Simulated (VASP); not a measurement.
# GdBi2BrO4 (P4/mmm) in VASP: a series of runs

The runs below take GdBi2BrO4 through single point, with LDA+U.

Everything below comes from runs of VASP 6.6.1. Logs are shortened: lines on timing, memory, paths and dates and some standing lists are left out, and cuts for length are marked.

### Step 1. The crystal as given

It takes space group P4/mmm (No. 123, tetragonal). The conventional cell has a = 3.896 Å, b = 3.896 Å, c = 9.172 Å, α = 90.00°, β = 90.00°, γ = 90.00°. Gd (site symmetry 4/mmm) is surrounded by 8 O at 2.40 Å. Around Bi (site symmetry 4mm) lie 4 O at 2.24 Å. Br (site symmetry 4/mmm) is surrounded by 8 Bi at 3.45 Å and 8 O at 3.73 Å and 4 Br at 3.90 Å. Around O (site symmetry 2mm) lie 2 Bi at 2.24 Å and 2 Gd at 2.40 Å.

### Step 2. Single point, LDA+U, collinear spin, typed start

File INCAR:

```
SYSTEM = GdBi2BrO4
PREC = Accurate ; ENCUT = 520
EDIFF = 1E-7 ; ISMEAR = 0
SIGMA = 0.05 ; LREAL = .False.
LASPH = .True. ; NELM = 150
ALGO = Normal ; ISIF = 2
LWAVE = .False. ; LCHARG = .False.
ISPIN = 2 ; MAGMOM = 7 0 0 0 0 0 0 0
LORBIT = 11 ; LMAXMIX = 6
LDAU = .True. ; LDAUTYPE = 1
LDAUL = 3 -1 -1 -1 ; LDAUU = 2 0 0 0
LDAUJ = 0.7 0 0 0 ; LDAUPRINT = 1
GGA = CA ; NBANDS = 54
```

File KPOINTS:

```
Automatic mesh
0
Gamma
  5 5 2
  0 0 0
```

File POSCAR:

```
GdBi2BrO4
1.0
    3.8957999300      0.0000000000      0.0000000000
    0.0000000000      3.8957999300      0.0000000000
    0.0000000000      0.0000000000      9.1719998400
Gd Bi Br O
1 2 1 4
Direct
    0.0000000000      0.0000000000      0.0000000000
    0.5000000000      0.5000000000      0.7265000000
    0.5000000000      0.5000000000      0.2735000000
    0.0000000000      0.0000000000      0.5000000000
    0.5000000000      0.0000000000      0.8470000000
    0.0000000000      0.5000000000      0.8470000000
    0.5000000000      0.0000000000      0.1530000000
    0.0000000000      0.5000000000      0.1530000000
```

Potentials or basis: VASP PAW PBE potentials, release 64 (Gd, Bi_d, Br, O).

On the command line:

```sh
> cat potpaw_PBE.64/Gd/POTCAR potpaw_PBE.64/Bi_d/POTCAR potpaw_PBE.64/Br/POTCAR potpaw_PBE.64/O/POTCAR > POTCAR
> mpirun -np 1 vasp_std > vasp.out
```

OUTCAR:

```text
SYSTEM = GdBi2BrO4
   PREC = Accurate
   ENCUT = 520
   EDIFF = 1E-7
   ISMEAR = 0
   LREAL = .False.
   LASPH = .True.
   NELM = 150
   ISIF = 2
   ISPIN = 2
   LORBIT = 11
   GGA = CA

 ion  position               nearest neighbor table
   1  0.000  0.000  0.000-   5 2.40   6 2.40   7 2.40   8 2.40   6 2.40   8 2.40   5 2.40   7 2.40
                             2 3.73   3 3.73   2 3.73   3 3.73   2 3.73   3 3.73   2 3.73   3 3.73
   2  0.500  0.500  0.727-   5 2.24   6 2.24   5 2.24   6 2.24   1 3.73   1 3.73   1 3.73   1 3.73

   3  0.500  0.500  0.273-   7 2.24   8 2.24   7 2.24   8 2.24   1 3.73   1 3.73   1 3.73   1 3.73

   4  0.000  0.000  0.500-
   5  0.500  0.000  0.847-   2 2.24   2 2.24   1 2.40   1 2.40
   6  0.000  0.500  0.847-   2 2.24   2 2.24   1 2.40   1 2.40
   7  0.500  0.000  0.153-   3 2.24   3 2.24   1 2.40   1 2.40
   8  0.000  0.500  0.153-   3 2.24   3 2.24   1 2.40   1 2.40

  LATTYP: Found a simple tetragonal cell.
 ALAT       =     3.8957999300
 C/A-ratio  =     2.3543303057

  Lattice vectors:

 A1 = (   3.8957999300,   0.0000000000,   0.0000000000)
 A2 = (   0.0000000000,   3.8957999300,   0.0000000000)
 A3 = (   0.0000000000,   0.0000000000,   9.1719998400)

Analysis of symmetry for initial positions (statically):
=====================================================================
 Subroutine PRICEL returns:
 Original cell was already a primitive cell.

 Routine SETGRP: Setting up the symmetry group for a
 simple tetragonal supercell.

 Subroutine GETGRP returns: Found 16 space group operations
 (whereof 16 operations were pure point group operations)
 out of a pool of 16 trial point group operations.

The static configuration has the point symmetry D_4h.

Analysis of symmetry for dynamics (positions and initial velocities):
=====================================================================
 Subroutine PRICEL returns:
 Original cell was already a primitive cell.

 Routine SETGRP: Setting up the symmetry group for a
 simple tetragonal supercell.

 Subroutine GETGRP returns: Found 16 space group operations
 (whereof 16 operations were pure point group operations)
 out of a pool of 16 trial point group operations.

The dynamic configuration has the point symmetry D_4h.

Analysis of structural, dynamic, and magnetic symmetry:
=====================================================================
 Subroutine PRICEL returns:
 Original cell was already a primitive cell.

 Routine SETGRP: Setting up the symmetry group for a
 simple tetragonal supercell.

 Subroutine GETGRP returns: Found 16 space group operations
 (whereof 16 operations were pure point group operations)
 out of a pool of 16 trial point group operations.
[... 164 lines left out ...]
  0.0000  0.0000 -0.0000 -0.0000  0.0000  0.0397  0.0000
 -0.0000 -0.0000  0.0000  0.0000  0.0034  0.0000  0.0101

 occupancies and eigenvectors

  o =  0.0058  v =  0.0000  0.0000  0.0000  0.0000  0.0000  0.0000  0.0000  0.0000 -1.0000  0.0000 -0.0000 -0.0000 -0.0000  0.0000      0.0000  0.0000  0.0000  0.0000  0.0000  0.0000  0.0000  0.0000  0.0000  0.0000  0.0000  0.0000  0.0000  0.0000
  o =  0.0070  v =  0.0000  0.0000  0.0000  0.0000  0.0000  0.0000  0.0000 -0.0001 -0.0000 -0.0001 -0.0000  0.6717 -0.0000 -0.7408      0.0000  0.0000  0.0000  0.0000  0.0000  0.0000  0.0000  0.0000  0.0000  0.0000  0.0000  0.0000  0.0000  0.0000
  o =  0.0070  v =  0.0000  0.0000  0.0000  0.0000  0.0000  0.0000  0.0000  0.7408  0.0000  0.6717  0.0000  0.0001  0.0000 -0.0001      0.0000  0.0000  0.0000  0.0000  0.0000  0.0000  0.0000  0.0000  0.0000  0.0000  0.0000  0.0000  0.0000  0.0000
  o =  0.0135  v =  0.0000  0.0000  0.0000  0.0000  0.0000  0.0000  0.0000  0.0000  0.0000 -0.0000 -1.0000 -0.0000 -0.0000 -0.0000      0.0000  0.0000  0.0000  0.0000  0.0000  0.0000  0.0000  0.0000  0.0000  0.0000  0.0000  0.0000  0.0000  0.0000
  o =  0.0138  v =  0.0000  0.0000  0.0000  0.0000  0.0000  0.0000  0.0000  0.0000  0.0000 -0.0000  0.0000 -0.7408  0.0000 -0.6717      0.0000  0.0000  0.0000  0.0000  0.0000  0.0000  0.0000  0.0000  0.0000  0.0000  0.0000  0.0000  0.0000  0.0000
  o =  0.0138  v =  0.0000  0.0000  0.0000  0.0000  0.0000  0.0000  0.0000  0.6717 -0.0000 -0.7408  0.0000  0.0000 -0.0000  0.0000      0.0000  0.0000  0.0000  0.0000  0.0000  0.0000  0.0000  0.0000  0.0000  0.0000  0.0000  0.0000  0.0000  0.0000
  o =  0.0397  v =  0.0000  0.0000  0.0000  0.0000  0.0000  0.0000  0.0000 -0.0000  0.0000 -0.0000  0.0000 -0.0000 -1.0000  0.0000      0.0000  0.0000  0.0000  0.0000  0.0000  0.0000  0.0000  0.0000  0.0000  0.0000  0.0000  0.0000  0.0000  0.0000
  o =  0.9899  v =  0.0000 -1.0000 -0.0000 -0.0000 -0.0000  0.0000  0.0000  0.0000  0.0000  0.0000  0.0000  0.0000  0.0000  0.0000      0.0000  0.0000  0.0000  0.0000  0.0000  0.0000  0.0000  0.0000  0.0000  0.0000  0.0000  0.0000  0.0000  0.0000
  o =  0.9904  v = -0.8391  0.0000 -0.5440 -0.0000 -0.0000 -0.0000  0.0000  0.0000  0.0000  0.0000  0.0000  0.0000  0.0000  0.0000      0.0000  0.0000  0.0000  0.0000  0.0000  0.0000  0.0000  0.0000  0.0000  0.0000  0.0000  0.0000  0.0000  0.0000
  o =  0.9904  v =  0.0000 -0.0000 -0.0000  0.0000  0.5440 -0.0000 -0.8391  0.0000  0.0000  0.0000  0.0000  0.0000  0.0000  0.0000      0.0000  0.0000  0.0000  0.0000  0.0000  0.0000  0.0000  0.0000  0.0000  0.0000  0.0000  0.0000  0.0000  0.0000
  o =  0.9914  v = -0.5440  0.0000  0.8391  0.0000  0.0000  0.0000 -0.0000  0.0000  0.0000  0.0000  0.0000  0.0000  0.0000  0.0000      0.0000  0.0000  0.0000  0.0000  0.0000  0.0000  0.0000  0.0000  0.0000  0.0000  0.0000  0.0000  0.0000  0.0000
  o =  0.9914  v =  0.0000 -0.0000  0.0000 -0.0000 -0.8391  0.0000 -0.5440  0.0000  0.0000  0.0000  0.0000  0.0000  0.0000  0.0000      0.0000  0.0000  0.0000  0.0000  0.0000  0.0000  0.0000  0.0000  0.0000  0.0000  0.0000  0.0000  0.0000  0.0000
  o =  0.9915  v =  0.0000 -0.0000 -0.0000  1.0000 -0.0000  0.0000 -0.0000  0.0000  0.0000  0.0000  0.0000  0.0000  0.0000  0.0000      0.0000  0.0000  0.0000  0.0000  0.0000  0.0000  0.0000  0.0000  0.0000  0.0000  0.0000  0.0000  0.0000  0.0000
  o =  1.0001  v =  0.0000  0.0000 -0.0000 -0.0000  0.0000  1.0000  0.0000  0.0000  0.0000  0.0000  0.0000  0.0000  0.0000  0.0000      0.0000  0.0000  0.0000  0.0000  0.0000  0.0000  0.0000  0.0000  0.0000  0.0000  0.0000  0.0000  0.0000  0.0000

 number of electron      79.0000016 magnetization       7.0000019

 Free energy of the ion-electron system (eV)
  ---------------------------------------------------
  ext. energy  EPLUGINS =         0.00000000
  ---------------------------------------------------
  free energy    TOTEN  =       -62.17514580 eV

  energy without entropy =      -62.17514580  energy(sigma->0) =      -62.17514580

 E-fermi :   4.3135     XC(G=0): -10.8829

 val. band max:        3.9688524517   @ k =   0.4000   0.0000   0.5000
 cond. band min:       5.1360634833   @ k =   0.0000   0.0000   0.0000
 fundamental gap:      1.1672110316
 Fermi energy:         4.3134700136

 spin component 1

 k-point     1 :       0.0000    0.0000    0.0000
  band No.  band energies     occupation
      1     -38.1388      1.00000
      2     -17.9840      1.00000
      3     -17.9803      1.00000
      4     -17.8317      1.00000
      5     -17.8216      1.00000
      6     -17.8198      1.00000
[... 637 lines left out ...]
     50      10.2922      0.00000
     51      10.4745      0.00000
 Fermi energy:         4.3134700136

 spin component 2

 k-point     1 :       0.0000    0.0000    0.0000
  band No.  band energies     occupation
      1     -35.3108      1.00000
      2     -17.9829      1.00000
      3     -17.9792      1.00000
      4     -17.8311      1.00000
      5     -17.8201      1.00000
      6     -17.8179      1.00000
[... 637 lines left out ...]
     50      10.4309      0.00000
     51      11.0604      0.00000
 [bands above 51 left out]

------------------------ aborting loop because EDIFF is reached ----------------------------------------

  FORCE on cell =-STRESS in cart. coord.  units (eV):
  Direction    XX          YY          ZZ          XY          YZ          ZX
  --------------------------------------------------------------------------------------
  -------------------------------------------------------------------------------------
  Total       -3.3653005     -3.3653005     -3.0393325      0.0000000      0.0000000      0.0000000
  in kB      -38.7326405    -38.7326405    -34.9809397      0.0000000      0.0000000      0.0000000
  external PRESSURE =     -37.4820736 kB  Pullay stress =       0.0000000 kB

 VOLUME and BASIS-vectors are now :
 -----------------------------------------------------------------------------
  energy-cutoff  :      520.00
  volume of cell :      139.21
      direct lattice vectors                 reciprocal lattice vectors
     3.895799930  0.000000000  0.000000000     0.256686693  0.000000000  0.000000000
     0.000000000  3.895799930  0.000000000     0.000000000  0.256686693  0.000000000
     0.000000000  0.000000000  9.171999840     0.000000000  0.000000000  0.109027477

 POSITION                                       TOTAL-FORCE (eV/Angst)
 -----------------------------------------------------------------------------------
      0.00000      0.00000      0.00000         0.000000      0.000000      0.000000
      1.94790      1.94790      6.66346         0.000000     -0.000000      0.272675
      1.94790      1.94790      2.50854        -0.000000      0.000000     -0.272675
      0.00000      0.00000      4.58600         0.000000      0.000000      0.000000
      1.94790      0.00000      7.76868         0.000000      0.000000      0.013161
      0.00000      1.94790      7.76868         0.000000      0.000000      0.013161
      1.94790      0.00000      1.40332         0.000000     -0.000000     -0.013161
      0.00000      1.94790      1.40332         0.000000      0.000000     -0.013161
 -----------------------------------------------------------------------------------
    total drift:                                0.000000      0.000000      0.000000

  FREE ENERGIE OF THE ION-ELECTRON SYSTEM (eV)
  ---------------------------------------------------
  free  energy   TOTEN  =       -62.1751457980 eV

  energy  without entropy=      -62.1751457980  energy(sigma->0) =      -62.17514580

 total charge

# of ion       s       p       d       f       tot
--------------------------------------------------
    1        2.022   5.636   0.426   7.037  15.122
    2        1.594   0.961  10.037   0.000  12.593
    3        1.594   0.961  10.037   0.000  12.593
    4        1.603   3.209   0.009   0.000   4.821
    5        1.557   3.425   0.000   0.000   4.981
    6        1.557   3.425   0.000   0.000   4.981
    7        1.557   3.425   0.000   0.000   4.981
    8        1.557   3.425   0.000   0.000   4.981
--------------------------------------------------
tot         13.040  24.466  20.510   7.037  65.053

 magnetization (x)

# of ion       s       p       d       f       tot
--------------------------------------------------
    1       -0.004  -0.063   0.030   6.840   6.803
    2       -0.000   0.003  -0.000   0.000   0.002
    3       -0.000   0.003  -0.000   0.000   0.002
    4        0.000   0.000   0.000   0.000   0.001
    5       -0.000   0.002   0.000   0.000   0.002
    6       -0.000   0.002   0.000   0.000   0.002
    7       -0.000   0.002   0.000   0.000   0.002
    8       -0.000   0.002   0.000   0.000   0.002
--------------------------------------------------
tot         -0.004  -0.051   0.030   6.840   6.815
```

It took 10 min on 1 thread of Intel Xeon Platinum 8259CL at 2.50GHz (Skylake/Cascade Lake), shared host; peak memory 0.33 GiB.

Results:

```yaml
Free_energy: -62.1751 eV
Pressure: -3.7 GPa
Largest_force: 0.273 eV/Å
Band_gap_on_the_k_mesh: 1.17 eV, indirect (least direct gap 1.45 eV)
Net_moment: 7.00 μB per cell
Site_moments: Gd +6.80; Bi +0.00; Br +0.00; O +0.00 μB
Valence_electrons_inside_the_program's_atomic_spheres: Gd 15.12; Bi 12.59; Br 4.82; O 4.98
```

Forces in eV/Å, atoms in the order of the input:
```
Gd   0.000  0.000  0.000
Bi   0.000  0.000  0.273
Bi   0.000  0.000 -0.273
Br   0.000  0.000  0.000
O    0.000  0.000  0.013
O    0.000  0.000  0.013
O    0.000  0.000 -0.013
O    0.000  0.000 -0.013
```

Stress tensor (GPa, compression positive):
```
-3.87  0.00  0.00
 0.00 -3.87  0.00
 0.00  0.00 -3.50
```

Eigenvalues of the final occupation matrices:
```tsv
site	spin	trace	eigenvalues
site 1 f	1	6.95	0.99 0.99 0.99 0.99 0.99 0.99 1.00
site 1 f	2	0.10	0.01 0.01 0.01 0.01 0.01 0.01 0.04
```

Caveat: the PAW data sets were made with another functional, which shifts forces and pressure a little; spin-orbit coupling is left out, which as a rule narrows the gap of such compounds by several tenths of an eV; an odd mesh through Γ misses points on the zone boundary, where band edges often lie; a cell with one magnetic atom can't hold antiferromagnetic order, which such compounds often take.

### Step 3. Single point, LDA+U, collinear spin, twin_end start

File INCAR:

```
ALGO = Normal
EDIFF = 1E-6
ENCUT = 520
GGA = CA
ISIF = 2
ISMEAR = 0
ISPIN = 2
LASPH = T
LCHARG = F
LDAU = T
LDAUJ = 0.7 0 0 0
LDAUL = 3 -1 -1 -1
LDAUPRINT = 1
LDAUTYPE = 1
LDAUU = 2 0 0 0
LMAXMIX = 6
LORBIT = 11
LREAL = F
LWAVE = F
MAGMOM = 7.52 0 0 0 0 0 0 0
NBANDS = 54
NELM = 150
PREC = Accurate
SIGMA = 0.05
```

File KPOINTS:

```
k-points
0
Gamma
  5 5 2
```

POSCAR is that of step 2.

Potentials or basis: VASP PAW PBE potentials, release 64 (Gd, Bi_d, Br, O).

On the command line:

```sh
> cat potpaw_PBE.64/Gd/POTCAR potpaw_PBE.64/Bi_d/POTCAR potpaw_PBE.64/Br/POTCAR potpaw_PBE.64/O/POTCAR > POTCAR
> mpirun -np 1 vasp_std > vasp.out
```

Wall time 9.1 min (1 thread of Intel Xeon Platinum 8259CL at 2.50GHz (Skylake/Cascade Lake), shared host); peak memory 0.32 GiB.

The run converged. Its results:

* Free energy: -62.1751 eV
* Pressure: -3.7 GPa
* Largest force: 0.272 eV/Å
* Band gap on the k mesh: 1.17 eV, indirect (least direct gap 1.45 eV)
* Net moment: 7.00 μB per cell
* Site moments: Gd +6.80; Bi +0.00; Br +0.00; O +0.00 μB
* Valence electrons inside the program's atomic spheres: Gd 15.12; Bi 12.59; Br 4.82; O 4.98

Forces in eV/Å, atoms in the order of the input:
```
Gd   0.000  0.000  0.000
Bi   0.000  0.000  0.272
Bi   0.000  0.000 -0.272
Br   0.000  0.000  0.000
O    0.000  0.000  0.013
O    0.000  0.000  0.013
O    0.000  0.000 -0.013
O    0.000  0.000 -0.013
```

Stress tensor (GPa, compression positive):
```
-3.87  0.00  0.00
 0.00 -3.87  0.00
 0.00  0.00 -3.49
```

Levels at points of the mesh, in eV from the valence-band top:
Spin up:
```tsv
k point	band 41	band 42	band 43	band 44	band 45	band 46
(0.00, 0.00, 0.00)	-0.51	-0.51	-0.28	1.17	3.65	5.19
(0.00, 0.00, 0.50)	-0.52	-0.52	-0.50	1.59	3.11	5.35
```
Spin down:
```csv
k point,band 33,band 34,band 35,band 36,band 37,band 38,band 39,band 40
"(0.00, 0.00, 0.00)",-1.06,-0.76,-0.76,-0.49,1.18,3.65,3.66,3.68
"(0.00, 0.00, 0.50)",-1.06,-0.77,-0.77,-0.72,1.58,3.12,3.65,3.67
```

Eigenvalues of the final occupation matrices:
```
    site  spin  trace                         eigenvalues
site 1 f     1   6.95  0.99 0.99 0.99 0.99 0.99 0.99 1.00
site 1 f     2   0.10  0.01 0.01 0.01 0.01 0.01 0.01 0.04
```

Caveat: the PAW data sets were made with another functional, which shifts forces and pressure a little; spin-orbit coupling is left out, which as a rule narrows the gap of such compounds by several tenths of an eV; an odd mesh through Γ misses points on the zone boundary, where band edges often lie; a cell with one magnetic atom can't hold antiferromagnetic order, which such compounds often take.
